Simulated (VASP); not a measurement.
**Band-edge properties of BeSe (F-43m)**

Aim: the gap of BeSe, the masses at its band edges and their response to strain. The start is a cell from a database of measured crystal structures.

Main program and level: VASP 6.6.1; LDA; plane waves and PAW (Be, Se), in the first sound run; inputs show where later runs differ.

The database entry behind the starting cell differs from later determinations by our own check (about 1.3 % short), so it need not match the best structure at ambient conditions.

### 1. Set-up

Symmetry: F-43m, No. 216, cubic system. The conventional cell has a = 5.070 Å, b = 5.070 Å, c = 5.070 Å, α = 90.00°, β = 90.00°, γ = 90.00°. Be has 4 Se at 2.20 Å nearest. Nearest to Se lie 4 Be at 2.20 Å. Farther neighbours and most contacts between anions are not listed.

Structure file:

```cif
data_structure
_symmetry_space_group_name_H-M 'F-43m'
_symmetry_Int_Tables_number 216
_cell_length_a 5.0700
_cell_length_b 5.0700
_cell_length_c 5.0700
_cell_angle_alpha 90.000
_cell_angle_beta 90.000
_cell_angle_gamma 90.000
_cell_volume 130.32
loop_
_atom_site_label
_atom_site_type_symbol
_atom_site_symmetry_multiplicity
_atom_site_Wyckoff_symbol
_atom_site_fract_x
_atom_site_fract_y
_atom_site_fract_z
_atom_site_occupancy
Be1 Be 4 a 0.00000 0.00000 0.00000 1
Se1 Se 4 d 0.25000 0.25000 0.75000 1
```

### 2. Relaxation of the atoms

The cell is kept as given; the atoms are relaxed first, so that no residual force shifts the band edges.

Contents of INCAR:

```
SYSTEM = BeSe
PREC = Accurate
ENCUT = 400
EDIFF = 1E-06
NELM = 100
ISMEAR = 0
SIGMA = 0.02
LREAL = .FALSE.
ALGO = Normal
GGA = CA
NBANDS = 10
LORBIT = 11
LWAVE = .FALSE.
LCHARG = .FALSE.
KPAR = 4
IBRION = 2
NSW = 40
ISIF = 2
EDIFFG = -0.005
```

Contents of POSCAR:

```
BeSe
1.0
    0.0000000000      2.5350000000      2.5350000000
    2.5350000000      0.0000000000      2.5350000000
    2.5350000000      2.5350000000      0.0000000000
Be Se
1 1
Direct
    0.0000000000      0.0000000000      0.0000000000
    0.2500000000      0.2500000000      0.2500000000
```

Contents of KPOINTS:

```
Automatic mesh
0
Gamma
10 10 10
0 0 0
```

Potentials, in the order of the species: Be and Se (LDA family, release 64).

Command:

```sh
mpirun -np 4 vasp_std
```

Output:

```text
[banner, memory and clock lines left out]
running    4 mpi-ranks, on    1 nodes
 distrk:  each k-point on    1 cores,    4 groups
 distr:  one band on    1 cores,    1 groups

 POSCAR found type information on POSCAR BeSe
 POSCAR found :  2 types and       2 ions
 LDA part: xc-table for (Slater(with rela. corr.)+CA(PZ))
 , standard interpolation
 POSCAR, INCAR and KPOINTS ok, starting setup
 FFT: planning ... GRIDC
 FFT: planning ... GRID_SOFT
 FFT: planning ... GRID
 WAVECAR not read
 entering main loop
       N       E                     dE             d eps       ncg     rms          rms(c)
DAV:   1     0.164227300111E+02    0.16423E+02   -0.32709E+03   956   0.556E+02
DAV:   2    -0.942494881030E+01   -0.25848E+02   -0.24978E+02  1322   0.976E+01
DAV:   3    -0.102170335468E+02   -0.79208E+00   -0.79147E+00  1092   0.190E+01
DAV:   4    -0.102197801293E+02   -0.27466E-02   -0.27464E-02  1204   0.131E+00
DAV:   5    -0.102197876794E+02   -0.75501E-05   -0.75500E-05  1100   0.603E-02    0.374E+00
DAV:   6    -0.100712057437E+02    0.14858E+00   -0.83174E-02  1066   0.143E+00    0.225E+00
DAV:   7    -0.100084516308E+02    0.62754E-01   -0.13522E-01  1092   0.184E+00    0.259E-01
DAV:   8    -0.100085909226E+02   -0.13929E-03   -0.27855E-03  1062   0.350E-01    0.191E-02
DAV:   9    -0.100085914526E+02   -0.52999E-06   -0.22037E-05  1178   0.337E-02    0.188E-02
DAV:  10    -0.100085925668E+02   -0.11142E-05   -0.32376E-06  1086   0.903E-03    0.273E-03
DAV:  11    -0.100085926387E+02   -0.71970E-07   -0.63046E-07   636   0.376E-03
   1 F= -.10008593E+02 E0= -.10008593E+02  d E =-.100086E+02
 curvature:   0.00 expect dE= 0.000E+00 dE for cont linesearch  0.000E+00
 trial: gam= 0.00000 g(F)=  0.245E-47 g(S)=  0.000E+00 ort = 0.000E+00 (trialstep = 0.100E+01)
 search vector abs. value=  0.100E-09
 reached required accuracy - stopping structural energy minimisation
```

The job ended after 2.4 s (4 MPI ranks of Intel Xeon 6975P-C (Granite Rapids), shared host; peak memory 0.48 GiB).

The logs omit lines about the potential files and the build; timing stands in the text.

From OUTCAR (step 2):

```text
ion  position               nearest neighbor table
   1  0.000  0.000  0.000-   2 2.20   2 2.20   2 2.20   2 2.20
   2  0.250  0.250  0.250-   1 2.20   1 2.20   1 2.20   1 2.20

  LATTYP: Found a face centered cubic cell.
 ALAT       =     5.0700000000

 Subroutine GETGRP returns: Found 24 space group operations
 (whereof 24 operations were pure point group operations)

The static configuration has the point symmetry T_d .

 Found     47 irreducible k-points:

   k-points           NKPTS =     47   k-points in BZ     NKDIM =     47   number of bands    NBANDS=     10

   dimension x,y,z NGX =    24 NGY =   24 NGZ =   24
   dimension x,y,z NGXF=    48 NGYF=   48 NGZF=   48

   ENCUT  =  400.0 eV  29.40 Ry    5.42 a.u.   5.85  5.85  5.85*2*pi/ulx,y,z

   NELECT =       8.0000    total number of electrons

 k-points in reciprocal lattice and weights: Automatic mesh
   0.00000000  0.00000000  0.00000000       0.001
   0.10000000  0.00000000  0.00000000       0.008
   0.20000000  0.00000000  0.00000000       0.008
   0.30000000  0.00000000  0.00000000       0.008
   0.40000000  0.00000000  0.00000000       0.008
   0.50000000  0.00000000  0.00000000       0.004
   0.10000000  0.10000000  0.00000000       0.006
   0.20000000  0.10000000  0.00000000       0.024
   0.30000000  0.10000000  0.00000000       0.024
[...]
-0.30000000  0.40000000  0.20000000       0.024
  -0.30000000  0.50000000  0.20000000       0.012

 average (electrostatic) potential at core
       1 -32.6881       2 -59.7998

 E-fermi :   3.8848

 k-point     1 :       0.0000    0.0000    0.0000
  band No.  band energies     occupation
      1     -10.3548      2.00000
      2       3.7469      2.00000
      3       3.7469      2.00000
      4       3.7469      2.00000
      5       8.2639      0.00000
      6       8.6794      0.00000
      7       8.6794      0.00000
      8       8.6794      0.00000
      9      15.8394      0.00000
    ...

 k-point     2 :       0.1000    0.0000    0.0000
  band No.  band energies     occupation
      1     -10.2496      2.00000
      2       2.7825      2.00000
      3       3.5940      2.00000
      4       3.5940      2.00000
      5       8.3409      0.00000
      6       8.9292      0.00000
      7       8.9292      0.00000
      8       9.5920      0.00000
      9      15.6221      0.00000
    ...

 k-point     3 :       0.2000    0.0000    0.0000
  band No.  band energies     occupation
      1      -9.9506      2.00000
      2       1.0331      2.00000
      3       3.2541      2.00000
      4       3.2541      2.00000
      5       8.2999      0.00000
      6       9.4277      0.00000
      7       9.4277      0.00000
      8      11.3993      0.00000
      9      14.9996      0.00000
    ...

  Total        0.1745689      0.1745689      0.1745689      0.0000000      0.0000000     -0.0000000
  in kB        8.5844741      8.5844741      8.5844741      0.0000000      0.0000000     -0.0000000
  external PRESSURE =       8.5844741 kB  Pullay stress =       0.0000000 kB

  energy-cutoff  :      400.00
  volume of cell :       32.58
      direct lattice vectors                 reciprocal lattice vectors
     0.000000000  2.535000000  2.535000000    -0.197238659  0.197238659  0.197238659
     2.535000000  0.000000000  2.535000000     0.197238659 -0.197238659  0.197238659
     2.535000000  2.535000000  0.000000000     0.197238659  0.197238659 -0.197238659

 POSITION                                       TOTAL-FORCE (eV/Angst)
 -----------------------------------------------------------------------------------
      0.00000      0.00000      0.00000        -0.000000     -0.000000      0.000000
      1.26750      1.26750      1.26750         0.000000      0.000000     -0.000000
 -----------------------------------------------------------------------------------
    total drift:                               -0.000000     -0.000000     -0.000000

  FREE ENERGIE OF THE ION-ELECTRON SYSTEM (eV)
  ---------------------------------------------------
  free  energy   TOTEN  =       -10.0085926387 eV

  energy  without entropy=      -10.0085926387  energy(sigma->0) =      -10.00859264

 reached required accuracy - stopping structural energy minimisation

 total charge
# of ion       s       p       d       tot
------------------------------------------
    1        0.386   0.650   0.000   1.037
    2        1.428   2.548   0.035   4.010
--------------------------------------------------
tot          1.814   3.198   0.035   5.047

[... 3 further parts left out ...]
```

CONTCAR:

```
BeSe
   1.00000000000000
     0.0000000000000000    2.5350000000000001    2.5350000000000001
     2.5350000000000001    0.0000000000000000    2.5350000000000001
     2.5350000000000001    2.5350000000000001    0.0000000000000000
  Be              Se
     1     1
Direct
     0.0000000000000000    0.0000000000000000    0.0000000000000000
     0.2500000000000000    0.2500000000000000    0.2500000000000000
```

The gap is read on the k-mesh alone, so it is an upper bound where the band edges lie off the mesh. The run keeps the 24 symmetry operations of its start, so it cannot find a distortion of lower symmetry.

The forces vanish from the start, and no atom moves.

Numbers from this step:

* SCF cycles: 11
* electrons: 8
* bands: 10
* irreducible k-points: 47
* symmetry operations: 24
* free energy (TOTEN): -10.01 eV
* Fermi energy: 3.885 eV
* pressure: 0.8584 GPa
* metallic: no
* valence top at k: 0, 0, 0
* conduction bottom at k: 0.5, 0.5, 0
* least direct gap at k: 0, 0, 0
* gap on the k-mesh: 2.376 eV
* least direct gap on the k-mesh: 4.517 eV

### 3. Bands on a dense mesh

A dense even mesh and a path are solved together, since either alone can miss a band edge.

Changes to INCAR since step 2:

```diff
@@ -10,3 +10,3 @@
 GGA = CA
-NBANDS = 10
+NBANDS = 16
 LORBIT = 11
@@ -15,5 +15,2 @@
 KPAR = 4
-IBRION = 2
-NSW = 40
 ISIF = 2
-EDIFFG = -0.005
```

POSCAR is that of step 2.

Contents of KPOINTS:

```
Automatic mesh
0
Gamma
14 14 14
0 0 0
```

Contents of KPOINTS_OPT:

```
Line mode
24
Line-mode
Reciprocal
  0.00000000   0.00000000   0.00000000 GAMMA
  0.50000000   0.00000000   0.50000000 X

  0.50000000   0.00000000   0.50000000 X
  0.50000000   0.25000000   0.75000000 W

  0.50000000   0.25000000   0.75000000 W
  0.37500000   0.37500000   0.75000000 K

  0.37500000   0.37500000   0.75000000 K
  0.00000000   0.00000000   0.00000000 GAMMA

  0.00000000   0.00000000   0.00000000 GAMMA
  0.50000000   0.50000000   0.50000000 L

  0.50000000   0.50000000   0.50000000 L
  0.62500000   0.25000000   0.62500000 U

  0.62500000   0.25000000   0.62500000 U
  0.50000000   0.25000000   0.75000000 W

  0.50000000   0.25000000   0.75000000 W
  0.50000000   0.50000000   0.50000000 L

  0.50000000   0.50000000   0.50000000 L
  0.37500000   0.37500000   0.75000000 K

  0.62500000   0.25000000   0.62500000 U
  0.50000000   0.00000000   0.50000000 X
```

Command:

```sh
mpirun -np 4 vasp_std
```

Output:

```text
[... set-up lines as in an earlier step ...]
 entering main loop
       N       E                     dE             d eps       ncg     rms          rms(c)
DAV:   1     0.158821552052E+02    0.15882E+02   -0.30888E+03  3336   0.348E+02
DAV:   2    -0.934427031404E+01   -0.25226E+02   -0.24277E+02  4424   0.790E+01
DAV:   3    -0.102174535239E+02   -0.87318E+00   -0.87237E+00  4088   0.138E+01
DAV:   4    -0.102198145523E+02   -0.23610E-02   -0.23610E-02  4408   0.820E-01
DAV:   5    -0.102198210028E+02   -0.64505E-05   -0.64505E-05  4048   0.416E-02    0.374E+00
DAV:   6    -0.100711918149E+02    0.14863E+00   -0.61028E-02  4048   0.893E-01    0.225E+00
DAV:   7    -0.100084159361E+02    0.62776E-01   -0.10291E-01  4304   0.118E+00    0.249E-01
DAV:   8    -0.100086374816E+02   -0.22155E-03   -0.34786E-03  3712   0.264E-01    0.256E-02
DAV:   9    -0.100086380284E+02   -0.54685E-06   -0.20065E-05  4696   0.238E-02    0.206E-02
DAV:  10    -0.100086385650E+02   -0.53655E-06   -0.44876E-06  3816   0.766E-03
   1 F= -.10008639E+02 E0= -.10008639E+02  d E =-.812897E-30
 Start KPOINTS_OPT (optional k-point list driver)
k-point batch [1-104\240]
       N       E                     dE             ncg
DAV:   1     0.139319023934E+04   -0.20354E+05     3328
DAV:   2    -0.118247439533E+04   -0.25757E+04     4440
DAV:   3    -0.127254753469E+04   -0.90073E+02     4144
DAV:   4    -0.127277111097E+04   -0.22358E+00     4368
DAV:   5    -0.127277165037E+04   -0.53940E-03     4112
DAV:   6    -0.127277165259E+04   -0.22142E-05     3760
DAV:   7    -0.127277165267E+04   -0.86377E-07     3344
[...]
k-point batch [209-240\240]
       N       E                     dE             ncg
DAV:   1     0.197838447295E+05   -0.87518E+04     1032
DAV:   2     0.189957597448E+05   -0.78808E+03     1344
DAV:   3     0.189718948174E+05   -0.23865E+02     1392
DAV:   4     0.189718286241E+05   -0.66193E-01     1208
DAV:   5     0.189718284301E+05   -0.19407E-03     1424
DAV:   6     0.189718284291E+05   -0.96450E-06     1160
```

Wall time 9 s (4 MPI ranks); peak memory 0.64 GiB; 32 s of CPU time.

Parts of OUTCAR (step 3):

```text
The static configuration has the point symmetry T_d .

 Found    104 irreducible k-points:

   k-points           NKPTS =    104   k-points in BZ     NKDIM =    104   number of bands    NBANDS=     16

   NELECT =       8.0000    total number of electrons

 E-fermi :   3.8997

 k-point     1 :       0.0000    0.0000    0.0000
  band No.  band energies     occupation
      1     -10.3543      2.00000
      2       3.7474      2.00000
      3       3.7474      2.00000
      4       3.7474      2.00000
      5       8.2639      0.00000
      6       8.6794      0.00000
      7       8.6794      0.00000
      8       8.6794      0.00000
      9      15.8388      0.00000
    ...

 k-point     2 :       0.0714    0.0000    0.0000
  band No.  band energies     occupation
      1     -10.3003      2.00000
      2       3.2078      2.00000
      3       3.6661      2.00000
      4       3.6661      2.00000
      5       8.3350      0.00000
      6       8.8129      0.00000
      7       8.8129      0.00000
      8       9.1620      0.00000
      9      15.8860      0.00000
    ...

  Total        0.1676706      0.1676706      0.1676706     -0.0000000      0.0000000     -0.0000000
  in kB        8.2452483      8.2452483      8.2452483     -0.0000000      0.0000000     -0.0000000
  external PRESSURE =       8.2452483 kB  Pullay stress =       0.0000000 kB

 POSITION                                       TOTAL-FORCE (eV/Angst)
 -----------------------------------------------------------------------------------
      0.00000      0.00000      0.00000         0.000000     -0.000000      0.000000
      1.26750      1.26750      1.26750        -0.000000      0.000000     -0.000000
 -----------------------------------------------------------------------------------
    total drift:                               -0.000000     -0.000000     -0.000000

  FREE ENERGIE OF THE ION-ELECTRON SYSTEM (eV)
  ---------------------------------------------------
  free  energy   TOTEN  =       -10.0086385650 eV

  energy  without entropy=      -10.0086385650  energy(sigma->0) =      -10.00863856

 total charge
# of ion       s       p       d       tot
------------------------------------------
    1        0.386   0.650   0.000   1.037
    2        1.428   2.547   0.035   4.010
--------------------------------------------------
tot          1.814   3.198   0.035   5.047

[... 6 parts as in an earlier step ...]

[... 6 further parts left out ...]
```

This step gave:

```
SCF cycles                        : 10
bands                             : 16
irreducible k-points              : 104
Fermi energy                      : 3.900 eV
pressure                          : 0.8245 GPa
least gap on mesh and path        : 2.375 eV
least direct gap on mesh and path : 4.516 eV
```

Electronic bands along the path, in eV, zero at the valence-band top; v1 is the highest filled band, c1 the lowest empty one:

```csv
point,v3,v2,v1,c1,c2,c3,c4
Γ,0.00,0.00,0.00,4.52,4.93,4.93,4.93
0.52 of the way,-3.20,-1.85,-1.85,3.55,5.64,8.28,8.28
X,-5.30,-2.83,-2.83,2.38,4.12,11.92,11.92
0.48 of the way,-5.08,-3.31,-3.20,3.54,5.10,10.26,10.79
W,-4.55,-4.08,-3.54,6.06,7.15,7.25,8.26
0.48 of the way,-4.73,-4.20,-2.96,4.64,6.93,8.40,9.30
K,-4.84,-4.31,-2.37,3.59,6.81,9.82,10.22
0.48 of the way,-3.96,-2.47,-0.73,5.35,6.24,6.69,7.93
Γ,0.00,0.00,0.00,4.52,4.93,4.93,4.93
0.52 of the way,-3.75,-0.71,-0.71,4.51,5.89,5.89,8.66
L,-6.01,-1.15,-1.15,4.41,5.90,5.90,9.89
0.48 of the way,-5.65,-2.67,-1.64,4.61,6.77,7.20,9.77
U,-4.84,-4.31,-2.37,3.59,6.81,9.82,10.22
0.48 of the way,-4.75,-4.21,-2.88,4.49,6.91,8.55,9.43
W,-4.55,-4.08,-3.54,6.06,7.15,7.25,8.26
0.52 of the way,-5.53,-2.91,-1.94,5.35,5.72,8.27,9.85
L,-6.01,-1.15,-1.15,4.41,5.90,5.90,9.89
0.48 of the way,-5.65,-2.67,-1.64,4.61,6.77,7.20,9.77
K,-4.84,-4.31,-2.37,3.59,6.81,9.82,10.22
jump to U,-4.84,-4.31,-2.37,3.59,6.81,9.82,10.22
0.48 of the way,-5.17,-3.44,-2.70,2.93,4.83,11.18,11.32
X,-5.30,-2.83,-2.83,2.38,4.12,11.92,11.92
```

Of the projections kept (Be, Se), the largest for each band there; the rest of the weight can lie on other orbitals:

```csv
point,v3,v2,v1,c1,c2,c3,c4
Γ,Se 0.89,Se 0.89,Se 0.89,Se 0.63,Be 0.72,Be 0.72,Be 0.72
X,Se 0.65,Se 0.74,Se 0.74,Be 0.51,Be 0.60,Be 0.59,Be 0.59
W,Se 0.60,Se 0.78,Se 0.70,Se 0.95,Be 0.71,Be 0.63,Se 0.56
K,Se 0.63,Se 0.72,Se 0.75,Be 0.52,Se 0.53,Be 0.54,Be 0.61
Γ,Se 0.89,Se 0.89,Se 0.89,Se 0.63,Be 0.72,Be 0.72,Be 0.72
L,Se 0.65,Se 0.79,Se 0.79,Be 0.57,Be 0.57,Be 0.57,Se 0.53
```

The electronic bands as a text plot (rows in eV, shown from -6.0 to 4.9 only):

```
    4.7 |++   ++   +   +   +    +++++++   +++          + ++    +
    4.2 |  +    +++ +     +            +++   +  +       +  ++   +
    3.8 |   +           ++                    ++             +
    3.3 |    +     +                                          +
    2.9 |     ++                                               +
    2.4 |       +++                                             +
    2.0 |
    1.5 |
    1.1 |
    0.6 |
    0.1 |*                       ***
   -0.3 | *                   **** ***
   -0.8 | **                 *  *     **
   -1.2 |   *               *  **       ****           ****
   -1.7 |  * *             *        *      **         **   *
   -2.1 |   * *          **   **             **      **   * **
   -2.6 |      **       *    *       *      *  **   *         ***
   -3.0 |    *   ***   *    *                    * * *     *    *
   -3.5 |           ***    *  *              *    * *          *
   -4.0 |     *      **      *        *       *  ***        * *
   -4.4 |      *     ****** *                  ** *          *
   -4.9 |           *  *****           *      **** *         **
   -5.3 |       ****                    *    *      **     **  **
   -5.8 |                                ****         *****
         Γ       X    W  K        Γ      L     U  W     L   K|U X
```

At this level the gap is 2.38 eV.

On this path the gap is indirect, 2.38 eV, with the valence top at Γ and the conduction bottom at X. The least direct gap is 4.52 eV.

[end of part 1 of 6]

[Lines on the potential files, build, host, timing and source positions are cut from VASP's logs without a mark.]

[Logs are printed without paths, hosts, clocks, repeated set-up lines and the standing remarks that a program may print on its own settings, such as how far it seeks lower states.]

[Hosts, paths, dates, database ids (printed as entryN), source tags and the programs' standing remarks are cut or masked in the printed files.]

[In band tables of VASP the shares of atoms and orbitals are scaled to a sum of 1 inside the atoms' spheres.]

[Gaps and slopes under strain along one axis are those of the sampled path and mesh points; where strain splits equal valleys, another of them can be the edge.]
